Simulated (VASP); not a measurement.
A run of VASP 6.6.1 is set up as follows.

File INCAR:

```
PREC = Accurate
ENCUT = 520
EDIFF = 1E-7
ISMEAR = -1
SIGMA = 0.1
LREAL = F
LASPH = T
NELM = 150
ALGO = Normal
ISIF = 2
LWAVE = F
LCHARG = F
ISPIN = 2
MAGMOM = 0 0 2.5 0 0 0 0 0 0 0
LORBIT = 11
LMAXMIX = 4
LDAU = T
LDAUTYPE = 2
LDAUL = -1 2 -1 -1
LDAUU = 0 3 0 0
LDAUJ = 0 0 0 0
LDAUPRINT = 1
GGA = PS
NBANDS = 54
```

File KPOINTS:

```
regular mesh
0
Gamma
  6 6 6
```

The input POSCAR:

```
Ba2CoWO6
1.0
    0.0000000000      3.9428702385      3.9428702385
    3.9428702385      0.0000000000      3.9428702385
    3.9428702385      3.9428702385      0.0000000000
Ba Co W O
2 1 1 6
Direct
    0.2500000000      0.2500000000      0.2500000000
    0.7500000000      0.7500000000      0.7500000000
    0.0000000000      0.0000000000      0.0000000000
    0.5000000000      0.5000000000      0.5000000000
    0.7375000000      0.2625000000      0.2625000000
    0.2625000000      0.7375000000      0.2625000000
    0.2625000000      0.7375000000      0.7375000000
    0.7375000000      0.2625000000      0.7375000000
    0.2625000000      0.2625000000      0.7375000000
    0.7375000000      0.7375000000      0.2625000000
```

Potentials or basis: VASP PAW PBE potentials, release 64 (Ba_sv, Co, W_sv, O).

Command:

```console
$ cat potpaw_PBE.64/Ba_sv/POTCAR potpaw_PBE.64/Co/POTCAR potpaw_PBE.64/W_sv/POTCAR potpaw_PBE.64/O/POTCAR > POTCAR
$ mpirun -np 1 vasp_std > vasp.out
```

Q: Predict the largest force.

A: 2.009 eV/Å.

Q: Predict the pressure.

A: 16.8 GPa.

Eigenvalues of the final occupation matrices:
```csv
site,spin,trace,eigenvalues
site 3 d,1,4.92,0.96 0.96 0.96 1.02 1.02
site 3 d,2,2.26,0.15 0.15 0.65 0.65 0.65
```

Caveat: the cell stands under pressure; the PAW data sets were made with another functional, which shifts forces and pressure a little; spin-orbit coupling is left out, which moves the levels of the heavy elements; a cell with one magnetic atom can't hold antiferromagnetic order, which such compounds often take. The state reached can hang on the start; a lower one may exist.

Run time: the PBEsol+U single point behind this (10 atoms in its input) took 10 min on one MPI rank of Intel Xeon 8259CL. The host was shared, so the time is rough.
